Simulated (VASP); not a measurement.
# PbS (R3m) in VASP: single point with LDA

Aim: the single point of PbS with LDA.

Program: VASP 6.6.1. These are calculated values, not measurements. Logs are shortened: lines on timing, memory, paths and dates and some standing lists are left out, and cuts for length are marked.

### 1 The cell of the first run

The structure is trigonal, space group R3m (No. 160). Conventional cell: a = 4.225 Å, b = 4.225 Å, c = 10.356 Å, α = 90.00°, β = 90.00°, γ = 120.00°. Pb (site symmetry 3m) has 6 S at 2.96 to 3.02 Å within 3.9 Å. S (site symmetry 3m) has 6 Pb at 2.96 to 3.02 Å within 3.9 Å.

### 2 Single point, LDA

INCAR reads:

```
  ALGO = Normal
  EDIFF = 1E-6
  ENCUT = 520
  ISIF = 2
  ISMEAR = 0
  LASPH = T
  LCHARG = F
  LREAL = F
  LUSENCCL = F
  LWAVE = F
  NBANDS = 17
  NELM = 100
  PREC = Accurate
  SIGMA = 0.01
```

KPOINTS reads:

```
k-points
0
Gamma
  4 4 4
```

POSCAR reads:

```
PbS
1.0
    2.1126617058      1.2197458045      3.4519162518
   -2.1126617058      1.2197458045      3.4519162518
    0.0000000000     -2.4394916091      3.4519162518
Pb S
1 1
Direct
    0.9805657800      0.9805657800      0.9805657800
    0.4750355500      0.4750355500      0.4750355500
```

Potentials or basis: VASP PAW LDA potentials, release 64 (Pb_d, S).

Run with:

```console
$ cat potpaw_LDA.64/Pb_d/POTCAR potpaw_LDA.64/S/POTCAR > POTCAR
$ mpirun -np 1 vasp_std > vasp.out
```

OUTCAR:

```text
EDIFF = 1E-6
   ENCUT = 520
   ISIF = 2
   ISMEAR = 0
   LASPH = T
   LREAL = F
   NELM = 100
   PREC = Accurate

 ion  position               nearest neighbor table
   1  0.981  0.981  0.981-   2 2.96   2 2.96   2 2.96   2 3.02   2 3.02   2 3.02
   2  0.475  0.475  0.475-   1 2.96   1 2.96   1 2.96   1 3.02   1 3.02   1 3.02

  LATTYP: Found a trigonal (rhomboedric) cell.
 ALAT       =     4.2269191050
 COS(alpha) =     0.5003774362

  Lattice vectors:

 A1 = (   2.1126617058,   1.2197458045,   3.4519162518)
 A2 = (  -2.1126617058,   1.2197458045,   3.4519162518)
 A3 = (   0.0000000000,  -2.4394916091,   3.4519162518)

Analysis of symmetry for initial positions (statically):
=====================================================================
 Subroutine PRICEL returns:
 Original cell was already a primitive cell.

 Routine SETGRP: Setting up the symmetry group for a
 trigonal (rhombohedral) supercell.

 Subroutine GETGRP returns: Found  6 space group operations
 (whereof  6 operations were pure point group operations)
 out of a pool of 12 trial point group operations.

The static configuration has the point symmetry C_3v.

Analysis of symmetry for dynamics (positions and initial velocities):
=====================================================================
 Subroutine PRICEL returns:
 Original cell was already a primitive cell.

 Routine SETGRP: Setting up the symmetry group for a
 trigonal (rhombohedral) supercell.

 Subroutine GETGRP returns: Found  6 space group operations
 (whereof  6 operations were pure point group operations)
 out of a pool of 12 trial point group operations.

The dynamic configuration has the point symmetry C_3v.

 Subroutine INISYM returns: Found  6 space group operations
 (whereof  6 operations are pure point group operations),
 and found     1 'primitive' translations

----------------------------------------------------------------------------------------

                                     Primitive cell

  volume of cell :      53.3717

  direct lattice vectors                    reciprocal lattice vectors
     2.112661706  1.219745805  3.451916252     0.236668274  0.136640492  0.096564722
    -2.112661706  1.219745805  3.451916252    -0.236668274  0.136640492  0.096564722
     0.000000000 -2.439491609  3.451916252     0.000000000 -0.273280984  0.096564722

  length of vectors
     4.226919105  4.226919105  4.226919105     0.289840028  0.289840028  0.289840028

  position of ions in fractional coordinates (direct lattice)
     0.980565780  0.980565780  0.980565780
     0.475035550  0.475035550  0.475035550

  ion indices of the primitive-cell ions
   primitive index   ion index
                 1           1
                 2           2

----------------------------------------------------------------------------------------

 KPOINTS: k-points

Automatic generation of k-mesh.
 Grid dimensions read from file:
 generate k-points for:    4    4    4

 Generating k-lattice:

  Cartesian coordinates                     Fractional coordinates (reciprocal lattice)
     0.059167069  0.034160123  0.024141181     0.250000000  0.000000000  0.000000000
    -0.059167069  0.034160123  0.024141181     0.000000000  0.250000000  0.000000000
     0.000000000 -0.068320246  0.024141181     0.000000000  0.000000000  0.250000000

  Length of vectors
     0.072460007  0.072460007  0.072460007

  Shift w.r.t. Gamma in fractional coordinates (k-lattice)
     0.000000000  0.000000000  0.000000000

 Subroutine IBZKPT returns following result:
 ===========================================

 Found     13 irreducible k-points:

 Following reciprocal coordinates:
            Coordinates               Weight
  0.000000  0.000000  0.000000      1.000000
  0.250000  0.000000  0.000000      6.000000
  0.500000  0.000000  0.000000      3.000000
  0.250000  0.250000  0.000000      6.000000
  0.500000  0.250000  0.000000     12.000000
 -0.250000  0.250000  0.000000      6.000000
  0.500000  0.500000  0.000000      3.000000
  0.250000  0.250000  0.250000      2.000000
  0.500000  0.250000  0.250000      6.000000
 -0.250000  0.250000  0.250000      6.000000
  0.500000  0.500000  0.250000      6.000000
 -0.250000  0.500000  0.250000      6.000000
  0.500000  0.500000  0.500000      1.000000
   k-points           NKPTS =     13   k-points in BZ     NKDIM =     13   number of bands    NBANDS=     17
   number of dos      NEDOS =    301   number of ions     NIONS =      2
   total plane-waves  NPLWV =  32768
   dimension x,y,z NGX =    32 NGY =   32 NGZ =   32
   dimension x,y,z NGXF=    64 NGYF=   64 NGZF=   64
   ions per type =               1   1
   NGX,Y,Z   is equivalent  to a cutoff of  12.59, 12.59, 12.59 a.u.
   NGXF,Y,Z  is equivalent  to a cutoff of  25.17, 25.17, 25.17 a.u.
 SYSTEM =  unknown system
   PREC   = accura    normal or accurate (medium, high low for compatibility)
   ISTART =      0    job   : 0-new  1-cont  2-samecut
   ICHARG =      2    charge: 1-file 2-atom 10-const
   ISPIN  =      1    spin polarized calculation?
   LNONCOLLINEAR =      F non collinear calculations
   LSORBIT =      F    spin-orbit coupling
   LASPH  =      T    aspherical Exc in radial PAW
   ENCUT  =  520.0 eV  38.22 Ry    6.18 a.u.   7.86  7.86  7.86*2*pi/ulx,y,z
   NELM   =    100;   NELMIN=  2; NELMDL= -5     # of ELM steps
   EDIFF  = 0.1E-05   stopping-criterion for ELM
   LREAL  =      F    real-space projection
   EDIFFG = 0.1E-04   stopping-criterion for IOM
   NSW    =      0    number of steps for IOM
   IBRION =     -1    ionic relax: 0-MD 1-quasi-New 2-CG
   NFREE  =      0    steps in history (QN), initial steepest desc. (CG)
   ISIF   =      2    stress and relaxation
   ISYM   =      2    0-nonsym 1-usesym 2-fastsym
   POTIM  = 0.5000    time-step for ionic-motion
   TEBEG  =    0.0;   TEEND  =   0.0 temperature during run
   PSTRESS=    0.0 pullay stress
   NELECT =      20.0000    total number of electrons
   NUPDOWN=      -1.0000    fix difference up-down
   EMIN   =  10.00;   EMAX   =-10.00  energy-range for DOS
   EFERMI =   0.00;   METHOD = LEGACY
   ISMEAR =     0;   SIGMA  =   0.01  broadening in eV -4-tet -1-fermi 0-gaus
   EFERMI_NEDOS =   21; number of points for ismear=-14 and -15
   IALGO  =     38    algorithm
   IMIX   =      4    mixing-type and parameters
     AMIX     =   0.40;   BMIX     =  1.00
     AMIX_MAG =   1.60;   BMIX_MAG =  1.00
  volume/ion in A,a.u.               =      26.69       180.08
  Fermi-wavevector in a.u.,A,eV,Ry     =   1.180270  2.230386 18.953411  1.393036
  Thomas-Fermi vector in A             =   2.316565
   LORBIT       =      0    0 simple, 1 ext, 2 COOP (PROOUT), +10 PAW based schemes
   GGA     = CA    functional components
   LHFCALC =     F    Hartree Fock is set to
   AEXX    =    0.0000 exact exchange contribution
   IVDW    =     0    specifies the selected vdW correction
   LEPSILON=     F    determine dielectric tensor
   LRPA    =     F    only Hartree local field effects (RPA)
 non-spin polarized calculation
 Gauss-broadening in eV      SIGMA  =   0.01
  energy-cutoff  :      520.00
  volume of cell :       53.37
 maximum number of plane-waves:      1459
   NGX = 15   NGY = 15   NGZ = 15

 number of electron      20.0000002 magnetization

 Free energy of the ion-electron system (eV)
  ---------------------------------------------------
  ext. energy  EPLUGINS =         0.00000000
  ---------------------------------------------------
  free energy    TOTEN  =        -9.94785692 eV

  energy without entropy =       -9.94785692  energy(sigma->0) =       -9.94785692

 E-fermi :   5.3712     XC(G=0):  -9.9269

 val. band max:        5.2634733009   @ k =   0.5000   0.0000   0.0000
 cond. band min:       5.5698211073   @ k =   0.5000   0.0000   0.0000
 fundamental gap:      0.3063478064
 Fermi energy:         5.3712365287

 k-point     1 :       0.0000    0.0000    0.0000
  band No.  band energies     occupation
      1     -11.4387      2.00000
      2     -11.4387      2.00000
      3     -11.4384      2.00000
      4     -11.4296      2.00000
      5     -11.4296      2.00000
      6      -8.0782      2.00000
[... 9 lines left out ...]
     16      12.0214      0.00000
     17      13.7942      0.00000

 k-point     2 :       0.2500    0.0000    0.0000
  band No.  band energies     occupation
      1     -11.4460      2.00000
      2     -11.4452      2.00000
      3     -11.4365      2.00000
      4     -11.4154      2.00000
      5     -11.4148      2.00000
      6      -7.5808      2.00000
[... 9 lines left out ...]
     16      13.2037      0.00000
     17      16.9092      0.00000

 k-point     3 :       0.5000    0.0000    0.0000
  band No.  band energies     occupation
      1     -11.4598      2.00000
      2     -11.4589      2.00000
      3     -11.4354      2.00000
      4     -11.3940      2.00000
      5     -11.3935      2.00000
      6      -6.8451      2.00000
[... 9 lines left out ...]
     16      15.4169      0.00000
     17      15.6908      0.00000

 k-point     4 :       0.2500    0.2500    0.0000
  band No.  band energies     occupation
      1     -11.4822      2.00000
      2     -11.4506      2.00000
      3     -11.4174      2.00000
      4     -11.4105      2.00000
      5     -11.4103      2.00000
      6      -7.3994      2.00000
[... 9 lines left out ...]
     16      15.1614      0.00000
     17      15.2821      0.00000

 k-point     5 :       0.5000    0.2500    0.0000
  band No.  band energies     occupation
      1     -11.5097      2.00000
      2     -11.4401      2.00000
      3     -11.4301      2.00000
      4     -11.4020      2.00000
      5     -11.3893      2.00000
      6      -6.6649      2.00000
[... 9 lines left out ...]
     16      16.0302      0.00000
     17      16.6147      0.00000

 k-point     6 :      -0.2500    0.2500    0.0000
  band No.  band energies     occupation
      1     -11.4729      2.00000
      2     -11.4445      2.00000
      3     -11.4251      2.00000
      4     -11.4093      2.00000
      5     -11.4081      2.00000
      6      -6.9193      2.00000
[... 9 lines left out ...]
     16      15.0085      0.00000
     17      15.9007      0.00000

 k-point     7 :       0.5000    0.5000    0.0000
  band No.  band energies     occupation
      1     -11.5681      2.00000
      2     -11.4627      2.00000
      3     -11.4052      2.00000
      4     -11.3810      2.00000
      5     -11.3807      2.00000
      6      -6.4489      2.00000
[... 9 lines left out ...]
     16      17.4327      0.00000
     17      17.5740      0.00000

 k-point     8 :       0.2500    0.2500    0.2500
  band No.  band energies     occupation
      1     -11.4459      2.00000
      2     -11.4459      2.00000
      3     -11.4364      2.00000
      4     -11.4148      2.00000
      5     -11.4148      2.00000
      6      -7.5828      2.00000
[... 9 lines left out ...]
     16      13.2070      0.00000
     17      16.9039      0.00000

 k-point     9 :       0.5000    0.2500    0.2500
  band No.  band energies     occupation
      1     -11.4731      2.00000
      2     -11.4443      2.00000
      3     -11.4248      2.00000
      4     -11.4091      2.00000
      5     -11.4084      2.00000
      6      -6.9223      2.00000
[... 9 lines left out ...]
     16      15.0062      0.00000
     17      15.9018      0.00000

 k-point    10 :      -0.2500    0.2500    0.2500
  band No.  band energies     occupation
      1     -11.5100      2.00000
      2     -11.4399      2.00000
      3     -11.4301      2.00000
      4     -11.4016      2.00000
      5     -11.3896      2.00000
      6      -6.6648      2.00000
[... 9 lines left out ...]
     16      16.0286      0.00000
     17      16.6134      0.00000

 k-point    11 :       0.5000    0.5000    0.2500
  band No.  band energies     occupation
      1     -11.5098      2.00000
      2     -11.4398      2.00000
      3     -11.4305      2.00000
      4     -11.4018      2.00000
      5     -11.3894      2.00000
      6      -6.6683      2.00000
[... 9 lines left out ...]
     16      16.0266      0.00000
     17      16.6163      0.00000

 k-point    12 :      -0.2500    0.5000    0.2500
  band No.  band energies     occupation
      1     -11.5281      2.00000
      2     -11.4277      2.00000
      3     -11.4229      2.00000
      4     -11.4227      2.00000
      5     -11.3808      2.00000
      6      -6.4018      2.00000
[... 9 lines left out ...]
     16      17.1557      0.00000
     17      17.7429      0.00000

 k-point    13 :       0.5000    0.5000    0.5000
  band No.  band energies     occupation
      1     -11.4595      2.00000
      2     -11.4595      2.00000
      3     -11.4353      2.00000
      4     -11.3936      2.00000
      5     -11.3936      2.00000
      6      -6.8515      2.00000
[... 9 lines left out ...]
     16      15.4181      0.00000
     17      15.7032      0.00000

------------------------ aborting loop because EDIFF is reached ----------------------------------------

  FORCE on cell =-STRESS in cart. coord.  units (eV):
  Direction    XX          YY          ZZ          XY          YZ          ZX
  --------------------------------------------------------------------------------------
  -------------------------------------------------------------------------------------
  Total       -1.2137538     -1.2137538     -1.2163964      0.0000000      0.0000000      0.0000000
  in kB      -36.4359757    -36.4359757    -36.5153025      0.0000000      0.0000000      0.0000000
  external PRESSURE =     -36.4624180 kB  Pullay stress =       0.0000000 kB

 VOLUME and BASIS-vectors are now :
 -----------------------------------------------------------------------------
  energy-cutoff  :      520.00
  volume of cell :       53.37
      direct lattice vectors                 reciprocal lattice vectors
     2.112661706  1.219745805  3.451916252     0.236668274  0.136640492  0.096564722
    -2.112661706  1.219745805  3.451916252    -0.236668274  0.136640492  0.096564722
     0.000000000 -2.439491609  3.451916252     0.000000000 -0.273280984  0.096564722

 POSITION                                       TOTAL-FORCE (eV/Angst)
 -----------------------------------------------------------------------------------
      0.00000     -0.00000     10.15449         0.000000     -0.000000      0.070425
      0.00000     -0.00000      4.91935         0.000000      0.000000     -0.070425
 -----------------------------------------------------------------------------------
    total drift:                                0.000000     -0.000000     -0.000268

  FREE ENERGIE OF THE ION-ELECTRON SYSTEM (eV)
  ---------------------------------------------------
  free  energy   TOTEN  =        -9.9478569243 eV

  energy  without entropy=       -9.9478569243  energy(sigma->0) =       -9.94785692
```

Run time: 23 s. Hardware: 1 × NVIDIA H100 80GB with 1 thread of Intel Xeon Platinum 8481C at 2.70GHz (Sapphire Rapids), shared host; peak memory 1.2 GiB.

What came out:

```yaml
Free_energy: -9.9479 eV
Pressure: -3.6 GPa
Largest_force: 0.070 eV/Å
Band_gap_on_the_k_mesh: 0.31 eV
```

Forces on the atoms (eV/Å):
```
Pb   0.000  0.000  0.070
S    0.000  0.000 -0.070
```

Caveat: the k points lie up to 0.46 Å⁻¹ apart; spin-orbit coupling is left out, which moves the levels of the heavy elements.
